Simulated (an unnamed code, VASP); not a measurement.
# BeTe in two plane-wave programs

One calculation is typed for both programs; each brings its own data sets. How far apart do they land? The cell is taken from a series of runs on this material, whose earlier steps may have relaxed, scaled, displaced or heated it; both programs get it as it stands.

Program: the unnamed code. Level of theory: plane waves, with VASP 6.6.1 beside it; HSE06. Results are calculated unless marked as measured.

### Step 1. Starting point

Symmetry: F-43m, No. 216, cubic system. The conventional cell has a = 5.540 Å, b = 5.540 Å, c = 5.540 Å, α = 90.00°, β = 90.00°, γ = 90.00°. Be has 4 Te at 2.40 Å nearest. Nearest to Te lie 4 Be at 2.40 Å. Farther neighbours and most contacts between anions are not listed.

As a file:

```cif
data_structure
_symmetry_space_group_name_H-M 'F-43m'
_symmetry_Int_Tables_number 216
_cell_length_a 5.5400
_cell_length_b 5.5400
_cell_length_c 5.5400
_cell_angle_alpha 90.000
_cell_angle_beta 90.000
_cell_angle_gamma 90.000
_cell_volume 170.03
loop_
_atom_site_label
_atom_site_type_symbol
_atom_site_symmetry_multiplicity
_atom_site_Wyckoff_symbol
_atom_site_fract_x
_atom_site_fract_y
_atom_site_fract_z
_atom_site_occupancy
Be1 Be 4 a 0.00000 0.00000 0.00000 1
Te1 Te 4 d 0.25000 0.25000 0.75000 1
```

### Step 2. VASP: single point, HSE06

With cell and atoms fixed, the geometry can't cause a difference; cores, projectors, grids and the points listed under the comparison can.

Lines of VASP's logs that name or quote its potential files are left out.

The run reads the wave functions of an earlier VASP run, which isn't shown here.

File INCAR:

```
SYSTEM = BeTe
PREC = Accurate
ENCUT = 400
EDIFF = 1E-06
NELM = 100
ISMEAR = 0
SIGMA = 0.02
LREAL = .FALSE.
ALGO = Normal
LHFCALC = .TRUE.
AEXX = 0.25
GGA = PE
HFSCREEN = 0.208
LASPH = .TRUE.
NBANDS = 10
PRECFOCK = Fast
LORBIT = 11
LWAVE = .FALSE.
LCHARG = .FALSE.
KPAR = 8
ISIF = 2
```

File POSCAR:

```
BeTe
1.0
    0.0000000000      2.7700000000      2.7700000000
    2.7700000000      0.0000000000      2.7700000000
    2.7700000000      2.7700000000      0.0000000000
Be Te
1 1
Direct
    0.0000000000      0.0000000000      0.0000000000
    0.2500000000      0.2500000000      0.2500000000
```

File KPOINTS:

```
Automatic mesh
0
Gamma
6 6 6
0 0 0
```

Potentials, in the order of the species: Be and Te (PBE family, release 64).

Command:

```
> mpirun -np 8 vasp_std
```

Numbers of over 12 decimals in the logs are rounded to 6 here.

Log:

```text
[banner, memory and clock lines left out]
running    8 mpi-ranks, on    1 nodes
 distrk:  each k-point on    1 cores,    8 groups
 distr:  one band on    1 cores,    1 groups

 POSCAR found type information on POSCAR BeTe
 POSCAR found :  2 types and       2 ions
|                                                                             |
|           W    W    AA    RRRRR   N    N  II  N    N   GGGG   !!!           |
|           W    W   A  A   R    R  NN   N  II  NN   N  G    G  !!!           |
|           W    W  A    A  R    R  N N  N  II  N N  N  G       !!!           |
|           W WW W  AAAAAA  RRRRR   N  N N  II  N  N N  G  GGG   !            |
|           WW  WW  A    A  R   R   N   NN  II  N   NN  G    G                |
|           W    W  A    A  R    R  N    N  II  N    N   GGGG   !!!           |
|                                                                             |
|     For optimal performance we recommend to set                             |
|       NCORE = 2 up to number-of-cores-per-socket                            |
|     NCORE specifies how many cores store one orbital (NPAR=cpu/NCORE).      |
|     This setting can greatly improve the performance of VASP for DFT.       |
|     The default, NCORE=1 might be grossly inefficient on modern             |
|     multi-core architectures or massively parallel machines. Do your        |
|     Unfortunately you need to use the default for GW and RPA                |
|     calculations (for HF NCORE is supported but not extensively tested      |
|     yet).                                                                   |
|                                                                             |

 LDA part: xc-table for (Slater+PW92), standard interpolation
 found WAVECAR, reading the header
 POSCAR, INCAR and KPOINTS ok, starting setup
 FFT: planning ... GRIDC
 FFT: planning ... GRID_SOFT
 FFT: planning ... GRID
 reading WAVECAR
 the WAVECAR file was read successfully
 initial charge from wavefunction
 entering main loop
       N       E                     dE             d eps       ncg     rms          rms(c)
DAV:   1    -0.872933727840E+01   -0.87293E+01   -0.10375E+00   340   0.709E+00    0.104E+01
DAV:   2    -0.873293703821E+01   -0.35998E-02   -0.11159E-02   366   0.989E-01    0.659E+00
DAV:   3    -0.873238652950E+01    0.55051E-03   -0.66900E-04   376   0.144E-01    0.401E+00
DAV:   4    -0.873225032154E+01    0.13621E-03   -0.20633E-04   360   0.704E-02    0.241E+00
DAV:   5    -0.873221656885E+01    0.33753E-04   -0.37206E-05   372   0.304E-02    0.144E+00
DAV:   6    -0.873220729430E+01    0.92746E-05   -0.65705E-06   402   0.143E-02    0.858E-01
DAV:   7    -0.873220600949E+01    0.12848E-05   -0.19365E-06   362   0.798E-03    0.511E-01
DAV:   8    -0.873220662512E+01   -0.61563E-06   -0.62364E-07   216   0.481E-03
   1 F= -.87322066E+01 E0= -.87322066E+01  d E =-.319991E-26
```

OUTCAR, selected parts (step 2):

```text
ion  position               nearest neighbor table
   1  0.000  0.000  0.000-   2 2.40   2 2.40   2 2.40   2 2.40
   2  0.250  0.250  0.250-   1 2.40   1 2.40   1 2.40   1 2.40

  LATTYP: Found a face centered cubic cell.
 ALAT       =     5.5400000000

 Subroutine GETGRP returns: Found 24 space group operations
 (whereof 24 operations were pure point group operations)

The static configuration has the point symmetry T_d .

 Found     16 irreducible k-points:

   k-points           NKPTS =     16   k-points in BZ     NKDIM =    216   number of bands    NBANDS=     10

   dimension x,y,z NGX =    28 NGY =   28 NGZ =   28
   dimension x,y,z NGXF=    56 NGYF=   56 NGZF=   56

   ENCUT  =  400.0 eV  29.40 Ry    5.42 a.u.   6.39  6.39  6.39*2*pi/ulx,y,z

   NELECT =       8.0000    total number of electrons

 k-points in reciprocal lattice and weights: Automatic mesh
   0.00000000  0.00000000  0.00000000       0.005
   0.16666667  0.00000000  0.00000000       0.037
   0.33333333  0.00000000  0.00000000       0.037
   0.50000000  0.00000000  0.00000000       0.019
   0.16666667  0.16666667  0.00000000       0.028
   0.33333333  0.16666667  0.00000000       0.111
   0.50000000  0.16666667  0.00000000       0.111
  -0.33333333  0.16666667  0.00000000       0.111
  -0.16666667  0.16666667  0.00000000       0.056
[...]
-0.33333333  0.33333333  0.16666667       0.111
  -0.33333333  0.50000000  0.16666667       0.056

  exchange ACFDT corr.  =         0.00000000  see jH, gK, PRB 81, 115126

 average (electrostatic) potential at core
       1 -32.3930       2 -84.5098

 E-fermi :   5.3347

 k-point     1 :       0.0000    0.0000    0.0000
  band No.  band energies     occupation
      1      -8.6251      2.00000
      2       5.1901      2.00000
      3       5.1901      2.00000
      4       5.1901      2.00000
      5       9.6119      0.00000
      6       9.6119      0.00000
      7       9.6119      0.00000
      8      10.1541      0.00000
      9      14.6445      0.00000
    ...

 k-point     2 :       0.1667    0.0000    0.0000
  band No.  band energies     occupation
      1      -8.3154      2.00000
      2       2.9406      2.00000
      3       4.7550      2.00000
      4       4.7550      2.00000
      5       9.5483      0.00000
      6      10.2270      0.00000
      7      10.2270      0.00000
      8      12.2169      0.00000
      9      15.2646      0.00000
    ...

 k-point     3 :       0.3333    0.0000    0.0000
  band No.  band energies     occupation
      1      -7.5256      2.00000
      2       0.0450      2.00000
      3       4.1237      2.00000
      4       4.1237      2.00000
      5       9.2671      0.00000
      6      10.6994      0.00000
      7      10.6994      0.00000
      8      14.1126      0.00000
      9      15.8484      0.00000
    ...

  Total        0.8348048      0.8348048      0.8348048     -0.0000000      0.0000000      0.0000000
  in kB       31.4648915     31.4648915     31.4648915     -0.0000000      0.0000000      0.0000000
  external PRESSURE =      31.4648915 kB  Pullay stress =       0.0000000 kB

  energy-cutoff  :      400.00
  volume of cell :       42.51
      direct lattice vectors                 reciprocal lattice vectors
     0.000000000  2.770000000  2.770000000    -0.180505415  0.180505415  0.180505415
     2.770000000  0.000000000  2.770000000     0.180505415 -0.180505415  0.180505415
     2.770000000  2.770000000  0.000000000     0.180505415  0.180505415 -0.180505415

 POSITION                                       TOTAL-FORCE (eV/Angst)
 -----------------------------------------------------------------------------------
      0.00000      0.00000      0.00000        -0.000000     -0.000000     -0.000000
      1.38500      1.38500      1.38500         0.000000      0.000000      0.000000
 -----------------------------------------------------------------------------------
    total drift:                                0.000000      0.000000      0.000000

  FREE ENERGIE OF THE ION-ELECTRON SYSTEM (eV)
  ---------------------------------------------------
  free  energy   TOTEN  =        -8.7322066251 eV

  energy  without entropy=       -8.7322066251  energy(sigma->0) =       -8.73220663

 total charge
# of ion       s       p       d       tot
------------------------------------------
    1        0.379   0.608   0.000   0.988
    2        1.296   2.335   0.038   3.669
--------------------------------------------------
tot          1.676   2.943   0.038   4.657

[... 3 further parts left out ...]
```

The run ends at a pressure of 3.15 GPa.

### Step 3. The unnamed code: single point, HSE06

The unnamed code runs on its default PAW (the set named soft_2) files.

The same cell, functional, mesh and smearing now go to the unnamed code, which takes its cutoff from its data sets.

File input.yaml:

```yaml
crystal:
  lattice:
    - [0.0, 2.77, 2.77]
    - [2.77, 0.0, 2.77]
    - [2.77, 2.77, 0.0]
  atoms:
    - { symbol: Be, position: [0.0, 0.0, 0.0] }
    - { symbol: Te, position: [0.25, 0.25, 0.25] }
kpoints:
  mp_grid: { grid: [6, 6, 6] }
  band_path:
    path:
      - [0.0, 0.0, 0.0]
      - [-0.5, -0.5, 0.0]
      - [-0.375, -0.375, 0.25]
      - [-0.375, 0.0, 0.375]
      - [0.0, 0.0, 0.5]
      - [-0.5, -0.25, 0.25]
    npoints: 1
hamiltonian:
  xc: hse06
scf:
  occupations: { method: gaussian, width: 0.02 }
  n_extra_bands: 5
output:
  eigenvalues: true
  populations: true
```

Command:

```
> dft run input.yaml --threads 8 --pin off --max-ram 16384MiB --backend cpu --events-out ev --progress --plain --runs-dir out
```

Log:

```text
scf.n_extra_bands = 5 over 9 filled bands (N_el = 18.0): the run solves 14 bands
Engine: dft, aarch64-unknown-linux-gnu
Pseudopotentials: kind: paw
Pseudopotential: Be, paw, valence charge 2, recommended cutoff 420 eV (normal), Be.paw
Pseudopotential: Te, paw, valence charge 16, recommended cutoff 420 eV (normal), Te.paw
Functional definition: HSE06
  parameter a = 0.25
  parameter omega = 0.11/bohr
  exchange = pbe_x - a*pbe_x_sr(omega) + a*exact_x_sr(omega)
  correlation = pbe_c
Crystal: 2 atoms, lattice volume = 42.508 Å³
Basis set: ecut = 420 eV, 869 PW (Γ)
Bands: 14, of which v1, the nominal top of the filled ones, is band 9 counted from 1 (8 counted from 0)
Symmetry: 24 space group operations
Space group: F-43m (ITA 216), of the structure as read, at distance tolerance 3.5e-5 Å
k-points: 16 of 216 (time reversal used)
Non-local potential: Be, projectors of the file, l = 0: 2, l = 1: 2, l = 2: 1
Non-local potential: Te, projectors of the file, l = 0: 2, l = 1: 2, l = 2: 2, l = 3: 2
PAW form: soft (Blöchl's): semilocal exchange-correlation on the pseudo side does not see the compensation charge
PAW frozen core: Be, regenerated for the run's functional, and the local potential with it (the file was generated under x = pbe(κ = 0.804, μ = 0.219515), c = pbe(β = 0.066725))
PAW frozen core: Te, regenerated for the run's functional, and the local potential with it (the file was generated under x = pbe(κ = 0.804, μ = 0.219515), c = pbe(β = 0.066725))
PAW one-centre angular grid: Be, 110 points (default); XC on 64 Gauss nodes
PAW one-centre angular grid: Te, 590 points (default); XC on 64 Gauss nodes
Initial density: superposition of atomic densities (neutral atoms: chi_scale 0, normalization atom), corrected by the library's trained network
Initial wavefunctions: pseudopotential atomic-orbital guess
Functional: x = pbe(κ = 0.804, μ = 0.219515), c = pbe(β = 0.066725), warm-up for x = pbe(κ = 0.804, μ = 0.219515) + 0.25 (exact − pbe) at short range (hse, ω = 0.207870 Å⁻¹), c = pbe(β = 0.066725); HSE06 as pw.x's `hse` composes it (authors' and Libxc's form: `xc: wpbeh`)
SCF iter   1: F=—  HF=-7073.400967 eV  |F-HF|=—  |Δ(HF+E_count)|=         —  Δρ=3.84e-4  dr2=1.77e-5  ethr=1.77e-3  ⟨swp⟩=2.0  Hψ=1613  notcnv=0
preconditioner: auto → none  [insulator: Δε(μ)=1.863 eV  Ē_g=11.422 eV  σ=0.020 eV  W_gap=1.00  n_scr=14 (ndim 8)  ℏωp=16.1 eV  f_vac=0.007  D(μ)=0.00/eV (n_scr^D=0)]
SCF iter   2: F=-7073.401109 eV  HF=-7073.401076 eV  |F-HF|=3.37e-5  |Δ(HF+E_count)|=   1.08e-4  Δρ=2.00e-4  dr2=4.65e-6  ethr=9.85e-8  ⟨swp⟩=4.4  Hψ=660  notcnv=0  defer=3
SCF 1 stopped early in 2 iterations: F = -7073.401109 eV  dr2 = 4.65e-6
  greatest PAW one-centre occupation: 0.998 electrons in one spin orbital (limit 2), on the Te atom at site 1 (counted from 0), in its partial waves of l = 2
Initial density: handed on by an earlier stage of this run
Initial wavefunctions: those handed on with the density
Functional: x = pbe(κ = 0.804, μ = 0.219515) + 0.25 (exact − pbe) at short range (hse, ω = 0.207870 Å⁻¹), c = pbe(β = 0.066725); HSE06 as pw.x's `hse` composes it (authors' and Libxc's form: `xc: wpbeh`)
Exchange kernel: α = 0.2500, screened, ω = 0.2079 Å⁻¹, Wigner–Seitz truncation, v(0) = 1046.5297 eV·Å³, q-mesh 6×6×6, nearest image of the exchange supercell L = 23.50 Å, pair-density grid 15×15×15, without the augmentation charges, whose exchange is taken in its separable form by FFT convolution over the k-point mesh (sized by the pseudopotential files, 24×24×24 at the most), smooth part of the exact exchange by density-matrix convolution
Frozen-core exchange: fock
SCF iter   1: F=—  HF=-7078.159964 eV  |F-HF|=—  |Δ(HF+E_count)|=         —  Δρ=3.19e-3  dr2=4.52e-3  ethr=2.58e-7  ⟨swp⟩=9.6  Hψ=1205  notcnv=0
preconditioner: auto → none  [insulator: Δε(μ)=2.509 eV  Ē_g=12.870 eV  σ=0.020 eV  W_gap=1.00  n_scr=14 (ndim 8)  ℏωp=16.1 eV  f_vac=0.007  D(μ)=0.00/eV (n_scr^D=0)]
SCF iter   2: F=—  HF=-7078.158359 eV  |F-HF|=—  |Δ(HF+E_count)|=   1.61e-3  Δρ=1.33e-3  dr2=4.75e-4  ethr=2.58e-7  ⟨swp⟩=4.1  Hψ=778  notcnv=0
SCF iter   3: F=—  HF=-7078.160209 eV  |F-HF|=—  |Δ(HF+E_count)|=   1.85e-3  Δρ=7.42e-4  dr2=1.18e-4  ethr=2.58e-7  ⟨swp⟩=4.1  Hψ=681  notcnv=0
SCF iter   4: F=—  HF=-7078.160183 eV  |F-HF|=—  |Δ(HF+E_count)|=   2.64e-5  Δρ=2.33e-4  dr2=1.30e-5  ethr=2.58e-7  ⟨swp⟩=3.0  Hψ=415  notcnv=0
iter 5 solved again at ethr=2.15e-10 eV; its pass at ethr=5.40e-8 eV (dr2=3.87e-8 eV) is discarded
SCF iter   5: F=-7078.160182 eV  HF=-7078.160182 eV  |F-HF|=6.56e-9  |Δ(HF+E_count)|=   5.50e-7  Δρ=1.51e-5  dr2=1.56e-6  ethr=2.15e-10  ⟨swp⟩=4.1  Hψ=1171  notcnv=0
SCF 2 stopped early in 5 iterations: F = -7078.160182 eV  dr2 = 1.56e-6
hybrid outer 1: dexx = +2.233e-3 eV, tail = 4.76e-5 eV
Exchange kernel: α = 0.2500, screened, ω = 0.2079 Å⁻¹, Wigner–Seitz truncation, v(0) = 1046.5297 eV·Å³, q-mesh 6×6×6, nearest image of the exchange supercell L = 23.50 Å, pair-density grid 15×15×15, without the augmentation charges, whose exchange is taken in its separable form by FFT convolution over the k-point mesh (sized by the pseudopotential files, 24×24×24 at the most), smooth part of the exact exchange by density-matrix convolution
Frozen-core exchange: fock
SCF iter   1: F=—  HF=-7078.160322 eV  |F-HF|=—  |Δ(HF+E_count)|=         —  Δρ=4.56e-5  dr2=1.46e-6  ethr=1.32e-6  ⟨swp⟩=3.6  Hψ=478  notcnv=0
preconditioner: auto → none  [insulator: Δε(μ)=2.530 eV  Ē_g=12.863 eV  σ=0.020 eV  W_gap=1.00  n_scr=14 (ndim 8)  ℏωp=16.1 eV  f_vac=0.009  D(μ)=0.00/eV (n_scr^D=0)]
iter 2 solved again at ethr=3.85e-10 eV; its pass at ethr=6.73e-9 eV (dr2=6.93e-8 eV) is discarded
SCF iter   2: F=—  HF=-7078.160322 eV  |F-HF|=—  |Δ(HF+E_count)|=   1.42e-7  Δρ=1.71e-5  dr2=1.22e-7  ethr=3.85e-10  ⟨swp⟩=2.2  Hψ=919  notcnv=0  defer=3
SCF iter   3: F=-7078.160323 eV  HF=-7078.160323 eV  |F-HF|=1.32e-8  |Δ(HF+E_count)|=   3.86e-7  Δρ=6.45e-6  dr2=2.01e-8  ethr=3.85e-10  ⟨swp⟩=3.8  Hψ=476  notcnv=0  defer=4
SCF 3 converged in 3 iterations: F = -7078.160323 eV  dr2 = 2.01e-8
hybrid outer 2: dexx = +5.062e-7 eV, tail = 5.12e-8 eV, Δε = 2.83e-3 eV (about 2.02e-4 eV left of the loop's levels)
NSCF: frozen V_eff on 6 k-points
hybrid SCF converged: 2 outer / 8 inner (+2 warm-up), last move |dexx| = 5.06e-7 eV, tail = 5.12e-8 eV
Stability not checked: this state was not tested for a lower state beside it, because the functional holds exact exchange (a hybrid, or Hartree-Fock), whose exchange loop this test does not read (fock_operator; see scf.lower_state_search)
Free energy (F): -7078.160323 eV
Frozen-core exchange: fock
Harris-Foulkes:  -7078.160323 eV  (|F-HF|=1.32e-8)
Internal energy: -7078.160323 eV  (E = F + TS)
E sigma→0 (E₀):  -7078.160323 eV
Fermi energy:    8.911358 eV
--- Per-component energies (eV) ---
  E_band       = -293.290201
  E_kinetic    = 200.930373
  E_local      = -1325.806318  (includes V_loc(G=0)·N_el)
  E_nonlocal   = -306.472198
  E_hartree    = 841.031452
  E_xc         = -116.542318
  E_vxc        = -101.035056  (∫ρ·V_xc dr)
  E_exx        = -48.087973  (= α·E_x^exact, valence–valence)
  E_paw        = -4707.108055  (= ΣΔE_a)
  E_vpaw       = -346.789004  (= ΣTr[D̂ρ^β])
  E_aug_tail   = -0.000216  (compensation charges beyond the density's cutoff)
  E_ewald      = -1615.915793
  E_core_change = -0.189276  (= ΣΔE_core)
  E_smearing   = -0.000000  (= −TS)
  E_closure    = -0.000000  (closes the sum)
  Σ components = -7078.160323   (vs F -7078.160323, Δ=0.00e0)
--- Band table (eV; the first three rows and the last of 16) ---
  k-point 0: bands = [... 5 lower, -6.2102, 7.6465, 7.6465, 7.6465, 12.0710, 12.0710, 12.0710, 12.8244, ... 1 higher]
  k-point 1: bands = [... 5 lower, -5.8982, 5.4130, 7.2121, 7.2121, 12.0733, 12.6878, 12.6878, 14.7777, ... 1 higher]
  k-point 2: bands = [... 5 lower, -5.1027, 2.5138, 6.5821, 6.5821, 11.8035, 13.1651, 13.1651, 16.5494, ... 1 higher]
  k-point 15: bands = [... 5 lower, -3.8871, 2.0955, 3.7104, 4.0664, 12.1267, 12.7403, 16.2748, 16.6073, ... 1 higher]
--- Löwdin populations: 2 sites ---
  site symbol       q [e]
     0     Be      0.6855
     1     Te     16.9264
  spilling = 0.021560 (of n_electrons = 18.000000)
```

Wall time 13 s (8 threads of Arm Neoverse V1, shared host); peak memory 1.3 GiB.

Reading the cycles: dr2 is the Hartree energy of the density residual (eV), the measure of convergence; HF is the Harris–Foulkes estimate of the energy, which meets the free energy F at convergence.

### Step 4. Comparison

Known differences besides the potentials themselves: exact exchange at q = 0 is treated differently, which shows on coarse meshes; VASP keeps PBE cores, the unnamed code makes them for the functional; the data sets hold 18 valence electrons in the unnamed code (on its default PAW (the set named soft_2) files) and 8 in VASP; the cutoff is 420 eV in the unnamed code and 400 eV in VASP; VASP takes a coarser grid for exact exchange (PRECFOCK = Fast). Total energies have different zeros and are not compared.

Compared:

```
              quantity  unnamed  VASP  difference
gap on the k mesh (eV)   2.530  2.503      +0.026
```

A gap on the mesh is an upper bound, since the band edges may lie between its points.

### Step 5. Results

| Property | Result |
| --- | --- |
| difference in gap on the k mesh (single point, HSE06) | 0.026 eV |

**Reading.** The difference in gap on the k mesh is 0.026 eV (single point, HSE06), within the 0.08 eV picked in this series as the mark of a large difference. The data sets hold unlike numbers of valence electrons (18 in the unnamed code and 8 in VASP), so part of the differences may come from the potentials. How closely two codes agree says nothing of how well the functional describes the real material.

[Lines on the potential files, build, host, timing and source positions are cut from VASP's logs without a mark.]

[Logs are printed without paths, hosts, clocks, repeated set-up lines and the standing remarks that a program may print on its own settings, such as how far it seeks lower states.]

[Hosts, paths, dates, database ids (printed as entryN), source tags and the programs' standing remarks are cut or masked in the printed files.]

[VASP runs that did not converge can be left out without a line of their own.]
